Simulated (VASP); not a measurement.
# ScGa3 with LDA: from relaxation to properties, part 2 of 5

How well does LDA reproduce what experiment finds for ScGa3? The cell is relaxed first, and properties follow on it. The start is a cell from a database of measured crystal structures.

VASP 6.6.1; LDA; plane waves and PAW (Sc_sv, Ga_d).

Still holding for the runs below: The k-mesh is coarse for a metal.

So far. Step 3 (Full relaxation (LDA)): It ends with forces that vanish by symmetry and a pressure of -0.05 GPa. The volume lies -7.4 % from that of the database's start, which holds the thermal and zero-point expansion of its experiment. LDA is known to overbind. The relaxed cell has a = 3.992 Å (conventional setting).

**4. Second relaxation**

The basis stayed that of the start cell while the cell moved. A rerun from the cell reached resets it; the error of the finite cutoff stays.

File INCAR:

```
SYSTEM = ScGa3
PREC = Accurate
ENCUT = 400
EDIFF = 1E-06
NELM = 100
ISMEAR = 1
SIGMA = 0.2
LREAL = .FALSE.
ALGO = Normal
GGA = CA
NBANDS = 31
LASPH = .TRUE.
LORBIT = 11
LWAVE = .FALSE.
LCHARG = .FALSE.
KPAR = 4
IBRION = 2
NSW = 60
ISIF = 3
EDIFFG = -0.01
```

File POSCAR:

```
ScGa3
1.0
    3.9918721828      0.0000000000      0.0000000000
    0.0000000000      3.9918721828      0.0000000000
    0.0000000000      0.0000000000      3.9918721828
Sc Ga
1 3
Direct
    0.0000000000      0.0000000000      0.0000000000
    0.0000000000      0.5000000000      0.5000000000
    0.5000000000      0.0000000000      0.5000000000
    0.5000000000      0.5000000000      0.0000000000
```

File KPOINTS:

```
Automatic mesh
0
Gamma
7 7 7
0 0 0
```

PAW data sets: Sc_sv and Ga_d (LDA family, release 64).

On the command line:

```console
mpirun -np 4 vasp_std
```

Log:

```text
[... set-up lines as in an earlier step ...]
 entering main loop
       N       E                     dE             d eps       ncg     rms          rms(c)
DAV:   1     0.372819499185E+03    0.37282E+03   -0.20201E+04  1264   0.248E+03
DAV:   2     0.213939762277E+02   -0.35143E+03   -0.34434E+03  1248   0.582E+02
DAV:   3    -0.197219265197E+02   -0.41116E+02   -0.40385E+02  1669   0.172E+02
DAV:   4    -0.208404096512E+02   -0.11185E+01   -0.10877E+01  1605   0.291E+01
DAV:   5    -0.208727019273E+02   -0.32292E-01   -0.32278E-01  1637   0.541E+00    0.925E+00
DAV:   6    -0.199252314387E+02    0.94747E+00   -0.32988E+00  1674   0.160E+01    0.321E+00
DAV:   7    -0.198453551666E+02    0.79876E-01   -0.19300E-01  1698   0.445E+00    0.196E+00
DAV:   8    -0.198165260071E+02    0.28829E-01   -0.70059E-02  1696   0.203E+00    0.250E-01
DAV:   9    -0.198152160857E+02    0.13099E-02   -0.10523E-02  1625   0.124E+00    0.875E-02
DAV:  10    -0.198151562845E+02    0.59801E-04   -0.11499E-03  1861   0.354E-01    0.652E-02
DAV:  11    -0.198150987549E+02    0.57530E-04   -0.44158E-04  1731   0.224E-01    0.136E-02
DAV:  12    -0.198150984240E+02    0.33094E-06   -0.38202E-05  1817   0.584E-02    0.690E-03
DAV:  13    -0.198150976988E+02    0.72525E-06   -0.26262E-06  1197   0.149E-02
   1 F= -.19815098E+02 E0= -.19811862E+02  d E =-.198151E+02
 curvature:   0.00 expect dE= 0.000E+00 dE for cont linesearch  0.000E+00
 trial: gam= 0.00000 g(F)=  0.000E+00 g(S)=  0.156E-04 ort = 0.000E+00 (trialstep = 0.100E+01)
 search vector abs. value=  0.156E-04
 reached required accuracy - stopping structural energy minimisation
```

Wall time 11 s (4 MPI ranks of Intel Xeon Platinum 8488C (Sapphire Rapids), shared host); peak memory 0.6 GiB; 43 s of CPU time.

OUTCAR, selected parts (step 4):

```text
  LATTYP: Found a simple cubic cell.
 ALAT       =     3.9918721828

The static configuration has the point symmetry O_h .

 Found     20 irreducible k-points:

   ENCUT  =  400.0 eV  29.40 Ry    5.42 a.u.   6.51  6.51  6.51*2*pi/ulx,y,z

   NELECT =      50.0000    total number of electrons

 E-fermi :   6.9125

 k-point     1 :       0.0000    0.0000    0.0000
  band No.  band energies     occupation
    ...
     21       3.7020      2.00000
     22       3.7020      2.00000
     23       4.8520      2.00000
     24       4.8520      2.00000
     25       4.8520      2.00000
     26       8.7708     -0.00000
     27       8.7708     -0.00000
     28       8.7708     -0.00000
     29      10.2226     -0.00000
     30      10.8356     -0.00000
    ...

 k-point     2 :       0.1429    0.0000    0.0000
  band No.  band energies     occupation
    ...
     21       2.2910      2.00000
     22       3.8647      2.00000
     23       4.9086      2.00000
     24       4.9086      2.00000
     25       5.9441      2.00000
     26       8.6088     -0.00000
     27       8.6088     -0.00000
     28       8.7908     -0.00000
     29       9.5553     -0.00000
     30      10.5969     -0.00000
    ...

  Total       -0.0207726     -0.0207726     -0.0207726      0.0000000      0.0000000     -0.0000000
  in kB       -0.5232036     -0.5232036     -0.5232036      0.0000000      0.0000000     -0.0000000
  external PRESSURE =      -0.5232036 kB  Pullay stress =       0.0000000 kB

  energy-cutoff  :      400.00
  volume of cell :       63.61
      direct lattice vectors                 reciprocal lattice vectors
     3.991872183  0.000000000  0.000000000     0.250509023  0.000000000  0.000000000
     0.000000000  3.991872183  0.000000000     0.000000000  0.250509023  0.000000000
     0.000000000  0.000000000  3.991872183     0.000000000  0.000000000  0.250509023

 POSITION                                       TOTAL-FORCE (eV/Angst)
 -----------------------------------------------------------------------------------
      0.00000      0.00000      0.00000         0.000000      0.000000      0.000000
      0.00000      1.99594      1.99594         0.000000      0.000000      0.000000
      1.99594      0.00000      1.99594         0.000000      0.000000      0.000000
      1.99594      1.99594      0.00000         0.000000      0.000000      0.000000
 -----------------------------------------------------------------------------------
    total drift:                                0.000000      0.000000      0.000000

  FREE ENERGIE OF THE ION-ELECTRON SYSTEM (eV)
  ---------------------------------------------------
  free  energy   TOTEN  =       -19.8150976988 eV

  energy  without entropy=      -19.8053904297  energy(sigma->0) =      -19.81186194

 total charge
# of ion       s       p       d       tot
------------------------------------------
    1        2.181   6.146   1.336   9.664
    2        0.948   0.802   9.973  11.723
    3        0.948   0.802   9.973  11.723
    4        0.948   0.802   9.973  11.723
--------------------------------------------------
tot          5.025   8.554  31.255  44.834

[... 5 parts as in an earlier step ...]

[... 6 further parts left out ...]
```

Little changed from the start: no atom moved by 0.005 Å and no cell edge by 0.1 %.

This step gave:

```yaml
free_energy_toten: -19.82 eV
energy_at_zero_smearing: -19.81 eV
fermi_energy: 6.912 eV
pressure: -0.05232 GPa
scf_cycles_over_all_ionic_steps: 13
```

It ends with forces that vanish by symmetry and a pressure of -0.05 GPa. The volume moved by under 0.01 %: the run met its threshold at the first step.

**5. Single point with fields (LDA)**

A single point on the relaxed cell gives a clean self-consistent state, with density, ELF and potential written out.

INCAR, as its differences from that of step 4:

```diff
@@ -14,7 +14,5 @@
 LWAVE = .FALSE.
-LCHARG = .FALSE.
-KPAR = 4
-IBRION = 2
-NSW = 60
-ISIF = 3
-EDIFFG = -0.01
+LCHARG = .TRUE.
+ISIF = 2
+LELF = .TRUE.
+LVHAR = .TRUE.
```

POSCAR is that of step 4.

KPOINTS is that of step 4.

On the command line:

```console
mpirun -np 4 vasp_std
```

Log:

```text
[banner, memory and clock lines left out]
running    4 mpi-ranks, on    1 nodes
 distrk:  each k-point on    4 cores,    1 groups
 distr:  one band on    1 cores,    4 groups

 POSCAR found type information on POSCAR ScGa
 POSCAR found :  2 types and       4 ions
 LDA part: xc-table for (Slater(with rela. corr.)+CA(PZ))
 , standard interpolation
|                                                                             |
|           W    W    AA    RRRRR   N    N  II  N    N   GGGG   !!!           |
|           W    W   A  A   R    R  NN   N  II  NN   N  G    G  !!!           |
|           W    W  A    A  R    R  N N  N  II  N N  N  G       !!!           |
|           W WW W  AAAAAA  RRRRR   N  N N  II  N  N N  G  GGG   !            |
|           WW  WW  A    A  R   R   N   NN  II  N   NN  G    G                |
|           W    W  A    A  R    R  N    N  II  N    N   GGGG   !!!           |
|                                                                             |
|     The number of bands has been changed from the values supplied in        |
|     The orbitals not found in the WAVECAR file will be initialized with     |
|     random numbers, which is usually adequate. For correlated               |
|     calculations, however, you should redo the groundstate calculation.     |
|     I found NBANDS = 31. Now, NBANDS = 32.                                  |
|                                                                             |

 POSCAR, INCAR and KPOINTS ok, starting setup
 FFT: planning ... GRIDC
 FFT: planning ... GRID_SOFT
 FFT: planning ... GRID
 WAVECAR not read
 entering main loop
       N       E                     dE             d eps       ncg     rms          rms(c)
DAV:   1     0.376509119253E+03    0.37651E+03   -0.20038E+04  1312   0.239E+03
DAV:   2     0.207572918767E+02   -0.35575E+03   -0.34714E+03  1296   0.572E+02
DAV:   3    -0.198130362119E+02   -0.40570E+02   -0.39780E+02  1744   0.168E+02
DAV:   4    -0.208417738786E+02   -0.10287E+01   -0.10196E+01  1608   0.284E+01
DAV:   5    -0.208729476201E+02   -0.31174E-01   -0.31170E-01  1752   0.531E+00    0.925E+00
DAV:   6    -0.199251120208E+02    0.94784E+00   -0.31041E+00  1696   0.155E+01    0.319E+00
DAV:   7    -0.198455265760E+02    0.79585E-01   -0.18860E-01  1744   0.431E+00    0.197E+00
DAV:   8    -0.198165831746E+02    0.28943E-01   -0.69236E-02  1728   0.200E+00    0.254E-01
DAV:   9    -0.198152195745E+02    0.13636E-02   -0.10742E-02  1688   0.122E+00    0.888E-02
DAV:  10    -0.198151670960E+02    0.52479E-04   -0.12092E-03  1864   0.354E-01    0.687E-02
DAV:  11    -0.198150985032E+02    0.68593E-04   -0.44610E-04  1776   0.220E-01    0.131E-02
DAV:  12    -0.198150982237E+02    0.27953E-06   -0.32925E-05  1808   0.524E-02    0.596E-03
DAV:  13    -0.198150977621E+02    0.46160E-06   -0.12835E-06  1056   0.113E-02
   1 F= -.19815098E+02 E0= -.19811862E+02  d E =-.970616E-02
```

Run time: 11 s. Hardware: 4 MPI ranks; peak memory 0.48 GiB; 43 s of CPU time.

Parts of OUTCAR (step 5):

```text
   k-points           NKPTS =     20   k-points in BZ     NKDIM =     20   number of bands    NBANDS=     32

   NELECT =      50.0000    total number of electrons

 E-fermi :   6.9124

 k-point     1 :       0.0000    0.0000    0.0000
  band No.  band energies     occupation
    ...
     21       3.7020      2.00000
     22       3.7020      2.00000
     23       4.8520      2.00000
     24       4.8520      2.00000
     25       4.8520      2.00000
     26       8.7706     -0.00000
     27       8.7706     -0.00000
     28       8.7706     -0.00000
     29      10.2226     -0.00000
     30      10.8355     -0.00000
    ...

  Total       -0.0188702     -0.0188702     -0.0188702      0.0000000     -0.0000000      0.0000000
  in kB       -0.4752885     -0.4752885     -0.4752885      0.0000000     -0.0000000      0.0000000
  external PRESSURE =      -0.4752885 kB  Pullay stress =       0.0000000 kB

  FREE ENERGIE OF THE ION-ELECTRON SYSTEM (eV)
  ---------------------------------------------------
  free  energy   TOTEN  =       -19.8150977621 eV

  energy  without entropy=      -19.8053916059  energy(sigma->0) =      -19.81186238

[... 9 parts as in an earlier step ...]

[... 8 further parts left out ...]
```

This step gave:

| Quantity | Value |
| --- | --- |
| SCF cycles | 13 |
| bands | 32 |
| pressure | -0.04753 GPa |

Valence electrons inside each PAW sphere by angular momentum. Sphere charges, by row:

```tsv
atom	s (e)	p (e)	d (e)	tot (e)
Sc1	2.181	6.146	1.336	9.664
Ga2	0.948	0.802	9.973	11.72
Ga3	0.948	0.802	9.973	11.72
Ga4	0.948	0.802	9.973	11.72
```

ELF in the ac plane at fractional y = 0.000, with atoms of Sc and Ga within 0.2 Å of it. It is the smooth field of the valence electrons, not physical close to the nuclei.

Ten even steps from '_' (0.08) to '@' (0.85), each cell a mean:
```
@@@@##::__..::--::____==%%@@
%%##++..__::====--::__::**%%
--::..__::========--::__..--
____..::--------------::____
__..--==--::..__..----==::..
::--====--..______::--====::
::--==----..__..__..--====--
..::--==--::____..----==--..
____..--------::--------..__
::..__..------------::..__..
##**--__..--======::__..==**
@@%%**::__..----::..__--##@@
@@@@##--____::::::____==%%@@
```
Columns run along a (4.0 Å), rows up along c (4.0 Å). Atoms in or near the plane, at fractional coordinates: Sc at (0.00, 0.00), Ga at (0.50, 0.50).

Valence density in the ac plane at fractional y = 0.000, with atoms of Sc and Ga within 0.2 Å of it. It is the smooth field of the valence electrons, not physical close to the nuclei.

Ten even steps from '0' (0 e/Å³) to '9' (15 e/Å³), each cell a mean:
```
53100000000024
21000000000001
00000000000000
00000000000000
00000133200000
00000368610000
00000379620000
00000145310000
00000011000000
00000000000000
10000000000001
43100000000013
64100000000025
```
Columns run along a (4.0 Å), rows up along c (4.0 Å). Atoms in or near the plane, at fractional coordinates: Sc at (0.00, 0.00), Ga at (0.50, 0.50).

Electrostatic potential energy in the ac plane at fractional y = 0.000, with atoms of Sc and Ga within 0.2 Å of it. With pseudopotentials it is smooth inside the atoms' cores, unlike the true potential.

Ten even steps from '_' (-47 eV) to '@' (2 eV), each cell a mean:
```
----++##%%@@@@@@@@@@%%**==--
==++**##@@@@@@@@@@@@%%##++==
**##%%%%@@@@@@%%@@@@@@%%##**
%%%%@@@@%%##**++**%%@@@@%%%%
@@@@@@@@##==....::++%%@@@@@@
@@@@@@%%++..______--##@@@@@@
@@@@@@%%++..______::**@@@@@@
@@@@@@@@**--..__..==##@@@@@@
@@@@@@@@%%**==--==##%%@@@@@@
####%%%%@@%%%%%%%%@@@@%%%%##
++++##%%@@@@@@@@@@@@%%%%**++
--==++##%%@@@@@@@@@@%%**====
----==**%%@@@@@@@@@@%%**==--
```
Columns run along a (4.0 Å; values clipped at the 3rd and 97th percentile), rows up along c (4.0 Å). Atoms in or near the plane, at fractional coordinates: Sc at (0.00, 0.00), Ga at (0.50, 0.50).

In this run the pressure is -0.05 GPa, small enough to go on.

**6. Band structure (LDA)**

Levels along the symmetry lines show where the bands peak and cross; KPOINTS_OPT computes them in the converged potential.

File INCAR:

```
SYSTEM = ScGa3
PREC = Accurate
ENCUT = 400
EDIFF = 1E-06
NELM = 100
ISMEAR = 1
SIGMA = 0.2
LREAL = .FALSE.
ALGO = Normal
GGA = CA
NBANDS = 39
LASPH = .TRUE.
LORBIT = 11
LWAVE = .FALSE.
LCHARG = .FALSE.
KPAR = 4
```

POSCAR is that of step 5.

KPOINTS is that of step 5.

File KPOINTS_OPT:

```
Line mode
16
Line-mode
Reciprocal
  0.00000000   0.00000000   0.00000000 GAMMA
  0.00000000   0.50000000   0.00000000 X

  0.00000000   0.50000000   0.00000000 X
  0.50000000   0.50000000   0.00000000 M

  0.50000000   0.50000000   0.00000000 M
  0.00000000   0.00000000   0.00000000 GAMMA

  0.00000000   0.00000000   0.00000000 GAMMA
  0.50000000   0.50000000   0.50000000 R

  0.50000000   0.50000000   0.50000000 R
  0.00000000   0.50000000   0.00000000 X

  0.50000000   0.50000000   0.00000000 M
  0.50000000   0.50000000   0.50000000 R
```

On the command line:

```console
mpirun -np 4 vasp_std
```

Log:

```text
[... set-up lines as in an earlier step ...]
 entering main loop
       N       E                     dE             d eps       ncg     rms          rms(c)
DAV:   1     0.388617135103E+03    0.38862E+03   -0.18494E+04  1687   0.198E+03
DAV:   2     0.277200562598E+02   -0.36090E+03   -0.34383E+03  1560   0.504E+02
DAV:   3    -0.194406906736E+02   -0.47161E+02   -0.46398E+02  1840   0.147E+02
DAV:   4    -0.208287663042E+02   -0.13881E+01   -0.13828E+01  2012   0.296E+01
DAV:   5    -0.208718759697E+02   -0.43110E-01   -0.43103E-01  1958   0.522E+00    0.925E+00
DAV:   6    -0.199274963045E+02    0.94438E+00   -0.15339E+00  2131   0.127E+01    0.319E+00
DAV:   7    -0.198445305920E+02    0.82966E-01   -0.13524E-01  2220   0.344E+00    0.195E+00
DAV:   8    -0.198166939733E+02    0.27837E-01   -0.47869E-02  2181   0.159E+00    0.264E-01
DAV:   9    -0.198152744425E+02    0.14195E-02   -0.93062E-03  2075   0.101E+00    0.100E-01
DAV:  10    -0.198152881069E+02   -0.13664E-04   -0.14600E-03  2188   0.359E-01    0.962E-02
DAV:  11    -0.198150980164E+02    0.19009E-03   -0.55852E-04  2091   0.229E-01    0.112E-02
DAV:  12    -0.198150976581E+02    0.35831E-06   -0.22863E-05  2249   0.380E-02    0.287E-03
DAV:  13    -0.198150976946E+02   -0.36449E-07   -0.83546E-07  1145   0.815E-03
   1 F= -.19815098E+02 E0= -.19811860E+02  d E =-.971190E-02
 Start KPOINTS_OPT (optional k-point list driver)
k-point batch [1-20\96]
       N       E                     dE             ncg
DAV:   1    -0.957545869578E+02   -0.12413E+05     1695
DAV:   2    -0.732570991152E+04   -0.72300E+04     1560
DAV:   3    -0.827555607926E+04   -0.94985E+03     1770
DAV:   4    -0.830455105786E+04   -0.28995E+02     2053
DAV:   5    -0.830535046500E+04   -0.79941E+00     1972
DAV:   6    -0.830538229468E+04   -0.31830E-01     2181
DAV:   7    -0.830538271324E+04   -0.41856E-03     2004
DAV:   8    -0.830538272308E+04   -0.98435E-05     1844
DAV:   9    -0.830538272330E+04   -0.21431E-06     1081
[...]
k-point batch [81-96\96]
       N       E                     dE             ncg
DAV:   1     0.406263585034E+04   -0.26025E+05     1378
DAV:   2    -0.163586382596E+04   -0.56985E+04     1248
DAV:   3    -0.235185954477E+04   -0.71600E+03     1412
DAV:   4    -0.237186829892E+04   -0.20009E+02     1547
DAV:   5    -0.237259222479E+04   -0.72393E+00     1633
DAV:   6    -0.237262221986E+04   -0.29995E-01     1692
DAV:   7    -0.237262274932E+04   -0.52946E-03     1723
DAV:   8    -0.237262275766E+04   -0.83417E-05     1327
DAV:   9    -0.237262275788E+04   -0.21495E-06      953
```

Run time: 37 s. Hardware: 4 MPI ranks; peak memory 0.74 GiB.

Parts of OUTCAR (step 6):

```text
   k-points           NKPTS =     20   k-points in BZ     NKDIM =     20   number of bands    NBANDS=     39

   NELECT =      50.0000    total number of electrons

 E-fermi :   6.9126

 k-point     1 :       0.0000    0.0000    0.0000
  band No.  band energies     occupation
    ...
     21       3.7021      2.00000
     22       3.7021      2.00000
     23       4.8519      2.00000
     24       4.8519      2.00000
     25       4.8519      2.00000
     26       8.7713     -0.00000
     27       8.7713     -0.00000
     28       8.7713     -0.00000
     29      10.2226     -0.00000
     30      10.8361     -0.00000
    ...

  Total       -0.0395750     -0.0395750     -0.0395750      0.0000000     -0.0000000      0.0000000
  in kB       -0.9967849     -0.9967849     -0.9967849      0.0000000     -0.0000000      0.0000000
  external PRESSURE =      -0.9967849 kB  Pullay stress =       0.0000000 kB

  FREE ENERGIE OF THE ION-ELECTRON SYSTEM (eV)
  ---------------------------------------------------
  free  energy   TOTEN  =       -19.8150976946 eV

  energy  without entropy=      -19.8053857979  energy(sigma->0) =      -19.81186040

[... 8 parts as in an earlier step ...]

[... 9 further parts left out ...]
```

Spin-orbit coupling is off here; it would split degenerate levels.

Numbers from this step:

```yaml
bands: 39
fermi_energy: 6.913 eV
pressure: -0.09968 GPa
```

Electronic bands along the path, in eV, zero at the Fermi level; # counts the bands kept:

```tsv
point	#3	#4	#5	#6	#7	#8	#9	#10
Γ	-3.21	-2.06	-2.06	-2.06	1.86	1.86	1.86	3.31
0.47 of the way	-2.78	-1.93	-1.93	-0.17	1.55	1.56	1.56	1.91
X	-1.81	-1.81	-1.32	-1.02	1.61	1.61	1.97	2.05
0.47 of the way	-4.44	-2.53	-1.37	0.17	1.07	1.17	2.27	2.38
M	-6.67	-4.58	-0.50	-0.50	1.46	2.09	2.43	2.46
0.47 of the way	-5.43	-1.57	-1.53	-0.21	0.31	1.52	2.88	3.17
Γ	-3.21	-2.06	-2.06	-2.06	1.86	1.86	1.86	3.31
0.53 of the way	-5.43	-4.00	-1.44	-1.44	0.86	2.35	2.35	3.07
R	-5.82	-4.85	-3.16	-3.16	-3.16	2.71	2.71	2.72
0.47 of the way	-4.90	-3.10	-2.60	-2.22	-0.17	2.44	2.80	3.18
X	-1.81	-1.81	-1.32	-1.02	1.61	1.61	1.97	2.05
jump to M	-6.67	-4.58	-0.50	-0.50	1.46	2.09	2.43	2.46
0.53 of the way	-6.29	-3.90	-2.46	-2.05	-2.05	2.58	2.60	3.93
R	-5.82	-4.85	-3.16	-3.16	-3.16	2.71	2.71	2.72
```

Of the projections kept (Sc, Ga), the largest for each band there; the rest of the weight can lie on other orbitals:

```tsv
point	#3	#4	#5	#6	#7	#8	#9	#10
Γ	Ga 0.74	Ga 0.90	Ga 0.90	Ga 0.90	Sc 0.92	Sc 0.92	Sc 0.92	Ga 0.55
X	Ga 0.60	Ga 0.60	Sc 0.64	Ga 1.00	Ga 0.84	Ga 0.84	Sc 0.95	Sc 0.85
M	Ga 0.92	Ga 0.64	Sc 0.61	Sc 0.61	Ga 0.59	Ga 1.00	Sc 0.95	Sc 0.94
Γ	Ga 0.74	Ga 0.90	Ga 0.90	Ga 0.90	Sc 0.92	Sc 0.92	Sc 0.92	Ga 0.55
R	Ga 0.87	Ga 1.00	Ga 0.80	Ga 0.80	Ga 0.80	Sc 0.98	Sc 0.98	Sc 0.71
X	Ga 0.60	Ga 0.60	Sc 0.64	Ga 1.00	Ga 0.84	Ga 0.84	Sc 0.95	Sc 0.85
```

There is no gap at this level.

(Part 2 of 5 ends here.)

[Lines on the potential files, build, host, timing and source positions are cut from VASP's logs without a mark.]

[Logs are printed without paths, hosts, clocks, repeated set-up lines and the standing remarks that a program may print on its own settings, such as how far it seeks lower states.]

[Hosts, paths, dates, database ids (printed as entryN), source tags and the programs' standing remarks are cut or masked in the printed files.]

[A measured line is paired with the nearest computed mode of its activity, which favours agreement.]

[In band tables of VASP the shares of atoms and orbitals are scaled to a sum of 1 inside the atoms' spheres.]
